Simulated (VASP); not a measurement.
# AsRu (Pnma) in VASP: further runs, part 2 of 2

VASP 6.6.1. The steps go on from the part before.

### Step 3. Single point, PBEsol (15.77 Å³/atom)

This run uses another cell than the first one, of 15.77 Å³/atom.

Input file INCAR:

```
SYSTEM = AsRu
PREC = Accurate ; ENCUT = 520
EDIFF = 1E-7 ; ISMEAR = 0
SIGMA = 0.1 ; LREAL = .False.
LASPH = .True. ; NELM = 80
ALGO = Fast ; ISIF = 2
LWAVE = .False. ; LCHARG = .False.
GGA = PS ; NBANDS = 48
```

Input file KPOINTS:

```
Automatic mesh
0
Gamma
  6 10 6
  0 0 0
```

Input file POSCAR:

```
AsRu
1.0
    5.7169261400      0.0000000000      0.0000000000
    0.0000000000      3.4540583236      0.0000000000
    0.0000000000      0.0000000000      6.3900325040
As Ru
4 4
Direct
    0.6975937658      0.2500000000      0.0735431425
    0.3024062342      0.7500000000      0.9264568575
    0.1975937658      0.2500000000      0.4264568575
    0.8024062342      0.7500000000      0.5735431425
    0.4975865466      0.2500000000      0.7039012318
    0.5024134534      0.7500000000      0.2960987682
    0.9975865466      0.2500000000      0.7960987682
    0.0024134534      0.7500000000      0.2039012318
```

Potentials or basis: VASP PAW PBE potentials, release 64 (As, Ru_pv).

On the command line:

```console
$ cat potpaw_PBE.64/As/POTCAR potpaw_PBE.64/Ru_pv/POTCAR > POTCAR
$ mpirun -np 1 vasp_std > vasp.out
```

OUTCAR:

```text
SYSTEM = AsRu
   PREC = Accurate
   ENCUT = 520
   EDIFF = 1E-7
   ISMEAR = 0
   LREAL = .False.
   LASPH = .True.
   NELM = 80
   ISIF = 2
   GGA = PS

 ion  position               nearest neighbor table
   1  0.698  0.250  0.074-   7 2.47   6 2.50   6 2.50   8 2.59   8 2.59   5 2.62
   2  0.302  0.750  0.926-   8 2.47   5 2.50   5 2.50   7 2.59   7 2.59   6 2.62
   3  0.198  0.250  0.426-   5 2.47   8 2.50   8 2.50   6 2.59   6 2.59   7 2.62
   4  0.802  0.750  0.574-   6 2.47   7 2.50   7 2.50   5 2.59   5 2.59   8 2.62
   5  0.498  0.250  0.704-   3 2.47   2 2.50   2 2.50   4 2.59   4 2.59   1 2.62   7 2.92   7 2.92
                             6 3.13   6 3.13
   6  0.502  0.750  0.296-   4 2.47   1 2.50   1 2.50   3 2.59   3 2.59   2 2.62   8 2.92   8 2.92
                             5 3.13   5 3.13
   7  0.998  0.250  0.796-   1 2.47   4 2.50   4 2.50   2 2.59   2 2.59   3 2.62   5 2.92   5 2.92
                             8 3.13   8 3.13
   8  0.002  0.750  0.204-   2 2.47   3 2.50   3 2.50   1 2.59   1 2.59   4 2.62   6 2.92   6 2.92
                             7 3.13   7 3.13

  LATTYP: Found a simple orthorhombic cell.
 ALAT       =     3.4540583236
 B/A-ratio  =     1.6551330650
 C/A-ratio  =     1.8500071236

  Lattice vectors:

 A1 = (   0.0000000000,  -3.4540583236,   0.0000000000)
 A2 = (   5.7169261400,   0.0000000000,   0.0000000000)
 A3 = (   0.0000000000,   0.0000000000,   6.3900325040)

Analysis of symmetry for initial positions (statically):
=====================================================================
 Subroutine PRICEL returns:
 Original cell was already a primitive cell.

 Routine SETGRP: Setting up the symmetry group for a
 simple orthorhombic supercell.

 Subroutine GETGRP returns: Found  8 space group operations
 (whereof  2 operations were pure point group operations)
 out of a pool of  8 trial point group operations.

The static configuration has the point symmetry S_2 .
 The point group associated with its full space group is D_2h.

Analysis of symmetry for dynamics (positions and initial velocities):
=====================================================================
 Subroutine PRICEL returns:
 Original cell was already a primitive cell.

 Routine SETGRP: Setting up the symmetry group for a
 simple orthorhombic supercell.

 Subroutine GETGRP returns: Found  8 space group operations
 (whereof  2 operations were pure point group operations)
 out of a pool of  8 trial point group operations.

The dynamic configuration has the point symmetry S_2 .
 The point group associated with its full space group is D_2h.

 Subroutine INISYM returns: Found  8 space group operations
 (whereof  2 operations are pure point group operations),
 and found     1 'primitive' translations

----------------------------------------------------------------------------------------

                                     Primitive cell

  volume of cell :     126.1814

  direct lattice vectors                    reciprocal lattice vectors
     5.716926140  0.000000000  0.000000000     0.174919174  0.000000000  0.000000000
     0.000000000  3.454058324  0.000000000     0.000000000  0.289514509  0.000000000
     0.000000000  0.000000000  6.390032504     0.000000000  0.000000000  0.156493727

  length of vectors
     5.716926140  3.454058324  6.390032504     0.174919174  0.289514509  0.156493727

  position of ions in fractional coordinates (direct lattice)
     0.697593766  0.250000000  0.073543143
     0.302406234  0.750000000  0.926456857
[... 73 lines left out ...]
   total plane-waves  NPLWV =  64512
   dimension x,y,z NGX =    48 NGY =   28 NGZ =   48
   dimension x,y,z NGXF=    96 NGYF=   56 NGZF=   96
   ions per type =               4   4
   NGX,Y,Z   is equivalent  to a cutoff of  13.96, 13.48, 12.49 a.u.
   NGXF,Y,Z  is equivalent  to a cutoff of  27.92, 26.95, 24.98 a.u.
 SYSTEM =  AsRu
   PREC   = accura    normal or accurate (medium, high low for compatibility)
   ISTART =      0    job   : 0-new  1-cont  2-samecut
   ICHARG =      2    charge: 1-file 2-atom 10-const
   ISPIN  =      1    spin polarized calculation?
   LNONCOLLINEAR =      F non collinear calculations
   LSORBIT =      F    spin-orbit coupling
   LASPH  =      T    aspherical Exc in radial PAW
   ENCUT  =  520.0 eV  38.22 Ry    6.18 a.u.  10.63  6.42 11.88*2*pi/ulx,y,z
   NELM   =     80;   NELMIN=  2; NELMDL= -5     # of ELM steps
   EDIFF  = 0.1E-06   stopping-criterion for ELM
   LREAL  =      F    real-space projection
   EDIFFG = 0.1E-05   stopping-criterion for IOM
   NSW    =      0    number of steps for IOM
   IBRION =     -1    ionic relax: 0-MD 1-quasi-New 2-CG
   NFREE  =      0    steps in history (QN), initial steepest desc. (CG)
   ISIF   =      2    stress and relaxation
   ISYM   =      2    0-nonsym 1-usesym 2-fastsym
   POTIM  = 0.5000    time-step for ionic-motion
   TEBEG  =    0.0;   TEEND  =   0.0 temperature during run
   PSTRESS=    0.0 pullay stress
   NELECT =      76.0000    total number of electrons
   NUPDOWN=      -1.0000    fix difference up-down
   EMIN   =  10.00;   EMAX   =-10.00  energy-range for DOS
   EFERMI =   0.00;   METHOD = LEGACY
   ISMEAR =     0;   SIGMA  =   0.10  broadening in eV -4-tet -1-fermi 0-gaus
   EFERMI_NEDOS =   21; number of points for ismear=-14 and -15
   IALGO  =     68    algorithm
   IMIX   =      4    mixing-type and parameters
     AMIX     =   0.40;   BMIX     =  1.00
     AMIX_MAG =   1.60;   BMIX_MAG =  1.00
  volume/ion in A,a.u.               =      15.77       106.44
  Fermi-wavevector in a.u.,A,eV,Ry     =   1.382550  2.612641 26.006790  1.911445
  Thomas-Fermi vector in A             =   2.507231
   LORBIT       =      0    0 simple, 1 ext, 2 COOP (PROOUT), +10 PAW based schemes
   GGA     = PS    functional components
   LHFCALC =     F    Hartree Fock is set to
   AEXX    =    0.0000 exact exchange contribution
   IVDW    =     0    specifies the selected vdW correction
   LEPSILON=     F    determine dielectric tensor
   LRPA    =     F    only Hartree local field effects (RPA)
 non-spin polarized calculation
 RMM-DIIS sequential band-by-band and
 Gauss-broadening in eV      SIGMA  =   0.10
  energy-cutoff  :      520.00
  volume of cell :      126.18
 maximum number of plane-waves:      3439
 NGX is ok and might be reduce to    48
   NGX = 21   NGY = 13   NGZ = 23

 number of electron      75.9999995 magnetization

 Free energy of the ion-electron system (eV)
  ---------------------------------------------------
  ext. energy  EPLUGINS =         0.00000000
  ---------------------------------------------------
  free energy    TOTEN  =       -63.11615595 eV

  energy without entropy =      -63.07937561  energy(sigma->0) =      -63.09776578

 E-fermi :   9.1164     XC(G=0): -12.3847

 val. band max:        9.1152527094   @ k =   0.0000   0.5000   0.5000
 cond. band min:       9.1205986689   @ k =   0.3333   0.5000   0.3333
 fundamental gap:      0.0053459595
 Fermi energy:         9.1163952727

 k-point     1 :       0.0000    0.0000    0.0000
  band No.  band energies     occupation
      1     -33.4197      2.00000
      2     -33.4031      2.00000
      3     -33.2091      2.00000
      4     -33.2036      2.00000
      5     -33.1989      2.00000
      6     -33.1723      2.00000
[... 1213 lines left out ...]
     47      13.6868      0.00000
     48      13.6868      0.00000

 [... further k-points ...]

------------------------ aborting loop because EDIFF is reached ----------------------------------------

  FORCE on cell =-STRESS in cart. coord.  units (eV):
  Direction    XX          YY          ZZ          XY          YZ          ZX
  --------------------------------------------------------------------------------------
  -------------------------------------------------------------------------------------
  Total       -7.3008893     -7.3125217     -7.3202672      0.0000000      0.0000000      0.0000000
  in kB      -92.7024117    -92.8501133    -92.9484602      0.0000000      0.0000000      0.0000000
  external PRESSURE =     -92.8336617 kB  Pullay stress =       0.0000000 kB

 VOLUME and BASIS-vectors are now :
 -----------------------------------------------------------------------------
  energy-cutoff  :      520.00
  volume of cell :      126.18
      direct lattice vectors                 reciprocal lattice vectors
     5.716926140  0.000000000  0.000000000     0.174919174  0.000000000  0.000000000
     0.000000000  3.454058324  0.000000000     0.000000000  0.289514509  0.000000000
     0.000000000  0.000000000  6.390032504     0.000000000  0.000000000  0.156493727

 POSITION                                       TOTAL-FORCE (eV/Angst)
 -----------------------------------------------------------------------------------
      3.98809      0.86351      0.46994        -0.004010     -0.000000     -0.002590
      1.72883      2.59054      5.92009         0.004010     -0.000000      0.002590
      1.12963      0.86351      2.72507        -0.004010     -0.000000      0.002590
      4.58730      2.59054      3.66496         0.004010     -0.000000     -0.002590
      2.84467      0.86351      4.49795         0.004435     -0.000000     -0.002865
      2.87226      2.59054      1.89208        -0.004435     -0.000000      0.002865
      5.70313      0.86351      5.08710         0.004435     -0.000000      0.002865
      0.01380      2.59054      1.30294        -0.004435      0.000000     -0.002865
 -----------------------------------------------------------------------------------
    total drift:                               -0.000000      0.000000      0.000000

  FREE ENERGIE OF THE ION-ELECTRON SYSTEM (eV)
  ---------------------------------------------------
  free  energy   TOTEN  =       -63.1161559478 eV

  energy  without entropy=      -63.0793756143  energy(sigma->0) =      -63.09776578
```

Wall time 8.8 min (1 thread of Oxide Virtual Turin-like, shared host); peak memory 0.52 GiB.

Results:

| Quantity | Value |
| --- | --- |
| Free energy | -63.1162 eV |
| Pressure | -9.3 GPa |
| Largest force | 0.005 eV/Å |
| Band gap on the k mesh | zero (bands 38 and 39 overlap by 0.28 eV) |

Forces on the atoms (eV/Å):
```
As  -0.004  0.000 -0.003
As   0.004  0.000  0.003
As  -0.004  0.000  0.003
As   0.004  0.000 -0.003
Ru   0.004  0.000 -0.003
Ru  -0.004  0.000  0.003
Ru   0.004  0.000  0.003
Ru  -0.004  0.000 -0.003
```

Levels at points of the mesh, in eV from the Fermi level:
```csv
k point,band 36,band 37,band 38,band 39,band 40,band 41
"(0.00, 0.00, 0.00)",-0.83,-0.72,-0.29,-0.14,1.00,1.20
"(0.50, 0.00, 0.00)",-0.52,-0.51,-0.51,0.47,0.47,2.22
"(0.00, 0.50, 0.00)",-0.63,-0.26,-0.26,0.12,0.12,1.47
"(0.50, 0.50, 0.00)",-0.30,-0.03,-0.03,-0.03,-0.03,1.51
"(0.00, 0.00, 0.50)",-0.88,-0.51,-0.51,1.56,1.56,1.67
"(0.50, 0.00, 0.50)",-0.93,-0.20,-0.20,1.40,1.40,1.45
"(0.00, 0.50, 0.50)",-0.68,-0.18,-0.18,0.00,0.00,1.41
"(0.50, 0.50, 0.50)",-0.64,-0.06,-0.06,-0.06,-0.06,2.51
```

Caveat: the cell stands under tension; the PAW data sets were made with another functional, which shifts forces and pressure a little.
